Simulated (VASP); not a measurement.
# TaGa3 (I4/mmm) in VASP: single point with PBEsol

Aim: the single point of TaGa3 with PBEsol.

All numbers are computed with VASP 6.6.1; they aren't measurements. Logs are shortened: lines on timing, memory, paths and dates and some standing lists are left out, and cuts for length are marked.

## 1. The cell of the first run

The structure is tetragonal, space group I4/mmm (No. 139). Conventional cell: a = 3.893 Å, b = 3.893 Å, c = 8.938 Å, α = 90.00°, β = 90.00°, γ = 90.00°. Within 3.6 Å of Ta (site symmetry 4/mmm) lie 12 Ga at 2.75 to 2.96 Å. Within 3.6 Å of Ga (site symmetry 4/mmm) lie 4 Ta at 2.75 Å and 8 Ga at 2.96 Å. Within 3.6 Å of Ga (site symmetry -4m2) lie 8 Ga at 2.75 to 2.96 Å and 4 Ta at 2.96 Å.

## 2. Single point, PBEsol (16.93 Å³/atom)

Input file INCAR:

```
SYSTEM = TaGa3
ALGO = Fast ; EDIFF = 1E-6
ENCUT = 520 ; GGA = PS
ISIF = 2 ; ISMEAR = 0
LASPH = .TRUE. ; LCHARG = .FALSE.
LREAL = .FALSE. ; LWAVE = .FALSE.
NBANDS = 33 ; NELM = 100
PREC = Accurate ; SIGMA = 0.1
```

Input file KPOINTS:

```
k-points
0
G
  16 16 16
  0 0 0
```

Input file POSCAR:

```
TaGa3
1.0
   -1.9464519177      1.9464519177      4.4691551234
    1.9464519177     -1.9464519177      4.4691551234
    1.9464519177      1.9464519177     -4.4691551234
Ta Ga
1 3
Direct
    0.0000000000      0.0000000000      0.0000000000
    0.5000000000      0.5000000000      0.0000000000
    0.7500000000      0.2500000000      0.5000000000
    0.2500000000      0.7500000000      0.5000000000
```

Potentials or basis: VASP PAW PBE potentials, release 64 (Ta_pv, Ga_d).

On the command line:

```bash
$ cat potpaw_PBE.64/Ta_pv/POTCAR potpaw_PBE.64/Ga_d/POTCAR > POTCAR
$ mpirun -np 1 vasp_std > vasp.out
```

OUTCAR:

```text
SYSTEM = TaGa3
   EDIFF = 1E-6
   ENCUT = 520
   GGA = PS
   ISIF = 2
   ISMEAR = 0
   LASPH = .TRUE.
   LREAL = .FALSE.
   NELM = 100
   PREC = Accurate

 ion  position               nearest neighbor table
   1  0.000  0.000  0.000-   2 2.75   2 2.75   2 2.75   2 2.75   4 2.96   3 2.96   4 2.96   4 2.96
                             3 2.96   3 2.96   4 2.96   3 2.96
   2  0.500  0.500  0.000-   1 2.75   1 2.75   1 2.75   1 2.75
   3  0.750  0.250  0.500-   4 2.75   4 2.75   4 2.75   4 2.75   1 2.96   1 2.96   1 2.96   1 2.96

   4  0.250  0.750  0.500-   3 2.75   3 2.75   3 2.75   3 2.75   1 2.96   1 2.96   1 2.96   1 2.96

  LATTYP: Found a body centered tetragonal cell.
 ALAT       =     3.8929038354
 C/A-ratio  =     2.2960521566

  Lattice vectors:

 A1 = (  -1.9464519177,   1.9464519177,   4.4691551234)
 A2 = (   1.9464519177,  -1.9464519177,   4.4691551234)
 A3 = (   1.9464519177,   1.9464519177,  -4.4691551234)

Analysis of symmetry for initial positions (statically):
=====================================================================
 Subroutine PRICEL returns:
 Original cell was already a primitive cell.

 Routine SETGRP: Setting up the symmetry group for a
 body centered tetragonal supercell.

 Subroutine GETGRP returns: Found 16 space group operations
 (whereof 16 operations were pure point group operations)
 out of a pool of 16 trial point group operations.

The static configuration has the point symmetry D_4h.

Analysis of symmetry for dynamics (positions and initial velocities):
=====================================================================
 Subroutine PRICEL returns:
 Original cell was already a primitive cell.

 Routine SETGRP: Setting up the symmetry group for a
 body centered tetragonal supercell.

 Subroutine GETGRP returns: Found 16 space group operations
 (whereof 16 operations were pure point group operations)
 out of a pool of 16 trial point group operations.

The dynamic configuration has the point symmetry D_4h.

 Subroutine INISYM returns: Found 16 space group operations
 (whereof 16 operations are pure point group operations),
 and found     1 'primitive' translations

----------------------------------------------------------------------------------------

                                     Primitive cell

  volume of cell :      67.7287

  direct lattice vectors                    reciprocal lattice vectors
    -1.946451918  1.946451918  4.469155123     0.000000000  0.256877653  0.111877969
     1.946451918 -1.946451918  4.469155123     0.256877653  0.000000000  0.111877969
     1.946451918  1.946451918 -4.469155123     0.256877653  0.256877653  0.000000000

  length of vectors
     5.248875847  5.248875847  5.248875847     0.280183527  0.280183527  0.363279861

  position of ions in fractional coordinates (direct lattice)
     0.000000000  0.000000000  0.000000000
     0.500000000  0.500000000  0.000000000
     0.750000000  0.250000000  0.500000000
     0.250000000  0.750000000  0.500000000

  ion indices of the primitive-cell ions
   primitive index   ion index
                 1           1
                 2           2
                 3           3
                 4           4

----------------------------------------------------------------------------------------

 KPOINTS: k-points

Automatic generation of k-mesh.
 Grid dimensions read from file:
 generate k-points for:   16   16   16

 Generating k-lattice:

  Cartesian coordinates                     Fractional coordinates (reciprocal lattice)
     0.000000000  0.016054853  0.006992373     0.062500000  0.000000000 -0.000000000
     0.016054853  0.000000000  0.006992373     0.000000000  0.062500000 -0.000000000
     0.016054853  0.016054853  0.000000000     0.000000000  0.000000000  0.062500000

  Length of vectors
     0.017511470  0.017511470  0.022704991

  Shift w.r.t. Gamma in fractional coordinates (k-lattice)
     0.000000000  0.000000000  0.000000000

 Subroutine IBZKPT returns following result:
 ===========================================

 Found    349 irreducible k-points:

 Following reciprocal coordinates:
            Coordinates               Weight
  0.000000  0.000000  0.000000      1.000000
  0.062500  0.000000  0.000000      8.000000
  0.125000  0.000000  0.000000      8.000000
  0.187500 -0.000000  0.000000      8.000000
  0.250000  0.000000  0.000000      8.000000
  0.312500  0.000000 -0.000000      8.000000
[... 16 lines left out ...]
 -0.125000  0.062500  0.000000     16.000000
 -0.062500  0.062500  0.000000      4.000000
 [... further k-points ...]
   k-points           NKPTS =    349   k-points in BZ     NKDIM =    349   number of bands    NBANDS=     33
   number of dos      NEDOS =    301   number of ions     NIONS =      4
   total plane-waves  NPLWV =  64000
   dimension x,y,z NGX =    40 NGY =   40 NGZ =   40
   dimension x,y,z NGXF=    80 NGYF=   80 NGZF=   80
   ions per type =               1   3
   NGX,Y,Z   is equivalent  to a cutoff of  12.67, 12.67, 12.67 a.u.
   NGXF,Y,Z  is equivalent  to a cutoff of  25.34, 25.34, 25.34 a.u.
 SYSTEM =  TaGa3
   PREC   = accura    normal or accurate (medium, high low for compatibility)
   ISTART =      0    job   : 0-new  1-cont  2-samecut
   ICHARG =      2    charge: 1-file 2-atom 10-const
   ISPIN  =      1    spin polarized calculation?
   LNONCOLLINEAR =      F non collinear calculations
   LSORBIT =      F    spin-orbit coupling
   LASPH  =      T    aspherical Exc in radial PAW
   ENCUT  =  520.0 eV  38.22 Ry    6.18 a.u.   9.76  9.76  9.76*2*pi/ulx,y,z
   NELM   =    100;   NELMIN=  2; NELMDL= -5     # of ELM steps
   EDIFF  = 0.1E-05   stopping-criterion for ELM
   LREAL  =      F    real-space projection
   EDIFFG = 0.1E-04   stopping-criterion for IOM
   NSW    =      0    number of steps for IOM
   IBRION =     -1    ionic relax: 0-MD 1-quasi-New 2-CG
   NFREE  =      0    steps in history (QN), initial steepest desc. (CG)
   ISIF   =      2    stress and relaxation
   ISYM   =      2    0-nonsym 1-usesym 2-fastsym
   POTIM  = 0.5000    time-step for ionic-motion
   TEBEG  =    0.0;   TEEND  =   0.0 temperature during run
   PSTRESS=    0.0 pullay stress
   NELECT =      50.0000    total number of electrons
   NUPDOWN=      -1.0000    fix difference up-down
   EMIN   =  10.00;   EMAX   =-10.00  energy-range for DOS
   EFERMI =   0.00;   METHOD = LEGACY
   ISMEAR =     0;   SIGMA  =   0.10  broadening in eV -4-tet -1-fermi 0-gaus
   EFERMI_NEDOS =   21; number of points for ismear=-14 and -15
   IALGO  =     68    algorithm
   IMIX   =      4    mixing-type and parameters
     AMIX     =   0.40;   BMIX     =  1.00
     AMIX_MAG =   1.60;   BMIX_MAG =  1.00
  volume/ion in A,a.u.               =      16.93       114.26
  Fermi-wavevector in a.u.,A,eV,Ry     =   1.479587  2.796014 29.785580  2.189178
  Thomas-Fermi vector in A             =   2.593727
   LORBIT       =      0    0 simple, 1 ext, 2 COOP (PROOUT), +10 PAW based schemes
   GGA     = PS    functional components
   LHFCALC =     F    Hartree Fock is set to
   AEXX    =    0.0000 exact exchange contribution
   IVDW    =     0    specifies the selected vdW correction
   LEPSILON=     F    determine dielectric tensor
   LRPA    =     F    only Hartree local field effects (RPA)
 non-spin polarized calculation
 RMM-DIIS sequential band-by-band and
 Gauss-broadening in eV      SIGMA  =   0.10
  energy-cutoff  :      520.00
  volume of cell :       67.73
 maximum number of plane-waves:      1850
   NGX = 19   NGY = 19   NGZ = 19

 number of electron      50.0000014 magnetization

 Free energy of the ion-electron system (eV)
  ---------------------------------------------------
  ext. energy  EPLUGINS =         0.00000000
  ---------------------------------------------------
  free energy    TOTEN  =       -23.29256481 eV

  energy without entropy =      -23.28729395  energy(sigma->0) =      -23.28992938

 E-fermi :   6.7742     XC(G=0): -12.0812

 val. band max:        6.7738345914   @ k =  -0.3125  -0.3125   0.2500
 cond. band min:       6.7749471698   @ k =  -0.3125   0.4375   0.3125
 fundamental gap:      0.0011125784
 Fermi energy:         6.7742358836

 k-point     1 :       0.0000    0.0000    0.0000
  band No.  band energies     occupation
      1     -28.2496      2.00000
      2     -28.2496      2.00000
      3     -28.0675      2.00000
      4      -8.6442      2.00000
      5      -8.5606      2.00000
      6      -8.5237      2.00000
[... 25 lines left out ...]
     32      10.7541      0.00000
     33      11.1826      0.00000

 k-point     2 :       0.0625    0.0000    0.0000
  band No.  band energies     occupation
      1     -28.2511      2.00000
      2     -28.2495      2.00000
      3     -28.0675      2.00000
      4      -8.6391      2.00000
      5      -8.5591      2.00000
      6      -8.5193      2.00000
[... 25 lines left out ...]
     32      11.1386      0.00000
     33      11.5875      0.00000

 k-point     3 :       0.1250    0.0000    0.0000
  band No.  band energies     occupation
      1     -28.2554      2.00000
      2     -28.2493      2.00000
      3     -28.0673      2.00000
      4      -8.6239      2.00000
      5      -8.5552      2.00000
      6      -8.5072      2.00000
[... 25 lines left out ...]
     32      11.6217      0.00000
     33      12.5431      0.00000

 k-point     4 :       0.1875   -0.0000    0.0000
  band No.  band energies     occupation
      1     -28.2618      2.00000
      2     -28.2490      2.00000
      3     -28.0669      2.00000
      4      -8.5993      2.00000
      5      -8.5502      2.00000
      6      -8.4910      2.00000
[... 673 lines left out ...]
     32      12.1730      0.00000
     33      13.2241      0.00000

 k-point    23 :      -0.1250    0.0625    0.0000
  band No.  band energies     occupation
      1     -28.2553      2.00000
      2     -28.2508      2.00000
      3     -28.0671      2.00000
      4      -8.6212      2.00000
      5      -8.5493      2.00000
      6      -8.5073      2.00000
[... 25 lines left out ...]
     32      12.0097      0.00000
     33      13.0307      0.00000

 k-point    24 :      -0.0625    0.0625    0.0000
  band No.  band energies     occupation
      1     -28.2512      2.00000
      2     -28.2509      2.00000
      3     -28.0673      2.00000
      4      -8.6347      2.00000
      5      -8.5554      2.00000
      6      -8.5172      2.00000
[... 25 lines left out ...]
     32      11.4640      0.00000
     33      11.8383      0.00000

 [... further k-points ...]

------------------------ aborting loop because EDIFF is reached ----------------------------------------

  FORCE on cell =-STRESS in cart. coord.  units (eV):
  Direction    XX          YY          ZZ          XY          YZ          ZX
  --------------------------------------------------------------------------------------
  -------------------------------------------------------------------------------------
  Total       -4.4891724     -4.4891724     -4.4921714      0.0000000      0.0000000      0.0000000
  in kB     -106.1950032   -106.1950032   -106.2659483      0.0000000      0.0000000      0.0000000
  external PRESSURE =    -106.2186516 kB  Pullay stress =       0.0000000 kB

 VOLUME and BASIS-vectors are now :
 -----------------------------------------------------------------------------
  energy-cutoff  :      520.00
  volume of cell :       67.73
      direct lattice vectors                 reciprocal lattice vectors
    -1.946451918  1.946451918  4.469155123     0.000000000  0.256877653  0.111877969
     1.946451918 -1.946451918  4.469155123     0.256877653  0.000000000  0.111877969
     1.946451918  1.946451918 -4.469155123     0.256877653  0.256877653  0.000000000

 POSITION                                       TOTAL-FORCE (eV/Angst)
 -----------------------------------------------------------------------------------
      0.00000      0.00000      0.00000         0.000000      0.000000      0.000000
      0.00000      0.00000      4.46916         0.000000      0.000000      0.000000
      0.00000      1.94645      2.23458        -0.000000      0.000000      0.000000
      1.94645      0.00000      2.23458         0.000000     -0.000000     -0.000000
 -----------------------------------------------------------------------------------
    total drift:                               -0.000000     -0.000000      0.000000

  FREE ENERGIE OF THE ION-ELECTRON SYSTEM (eV)
  ---------------------------------------------------
  free  energy   TOTEN  =       -23.2925648063 eV

  energy  without entropy=      -23.2872939521  energy(sigma->0) =      -23.28992938
```

It took 14 min on 1 thread of Intel Xeon Platinum 8488C (Sapphire Rapids), shared host; peak memory 0.75 GiB.

Results:

```
Free energy            : -23.2926 eV
Pressure               : -10.6 GPa
Band gap on the k mesh : zero (bands 25 and 26 overlap by 0.83 eV)
```

Levels at points of the mesh, in eV from the Fermi level:
| k point | band 21 | band 22 | band 23 | band 24 | band 25 | band 26 | band 27 | band 28 | band 29 | band 30 |
| --- | --- | --- | --- | --- | --- | --- | --- | --- | --- | --- |
| (0.00, 0.00, 0.00) | -3.51 | -2.58 | -2.25 | -2.25 | -0.73 | 0.47 | 1.28 | 1.28 | 3.23 | 3.30 |
| (0.50, 0.00, 0.00) | -5.02 | -4.62 | -2.43 | -1.43 | -0.37 | 1.05 | 1.98 | 2.03 | 2.73 | 3.22 |
| (0.50, 0.50, 0.00) | -6.14 | -4.37 | -3.66 | -3.41 | -2.24 | 1.27 | 1.56 | 1.56 | 2.71 | 2.86 |
| (0.50, 0.50, 0.50) | -3.46 | -1.71 | -1.71 | -1.27 | 0.16 | 0.16 | 0.51 | 2.58 | 3.51 | 4.39 |

Caveat: the cell stands under tension; the PAW data sets were made with another functional, which shifts forces and pressure a little; spin-orbit coupling is left out, which moves the levels of the heavy elements.
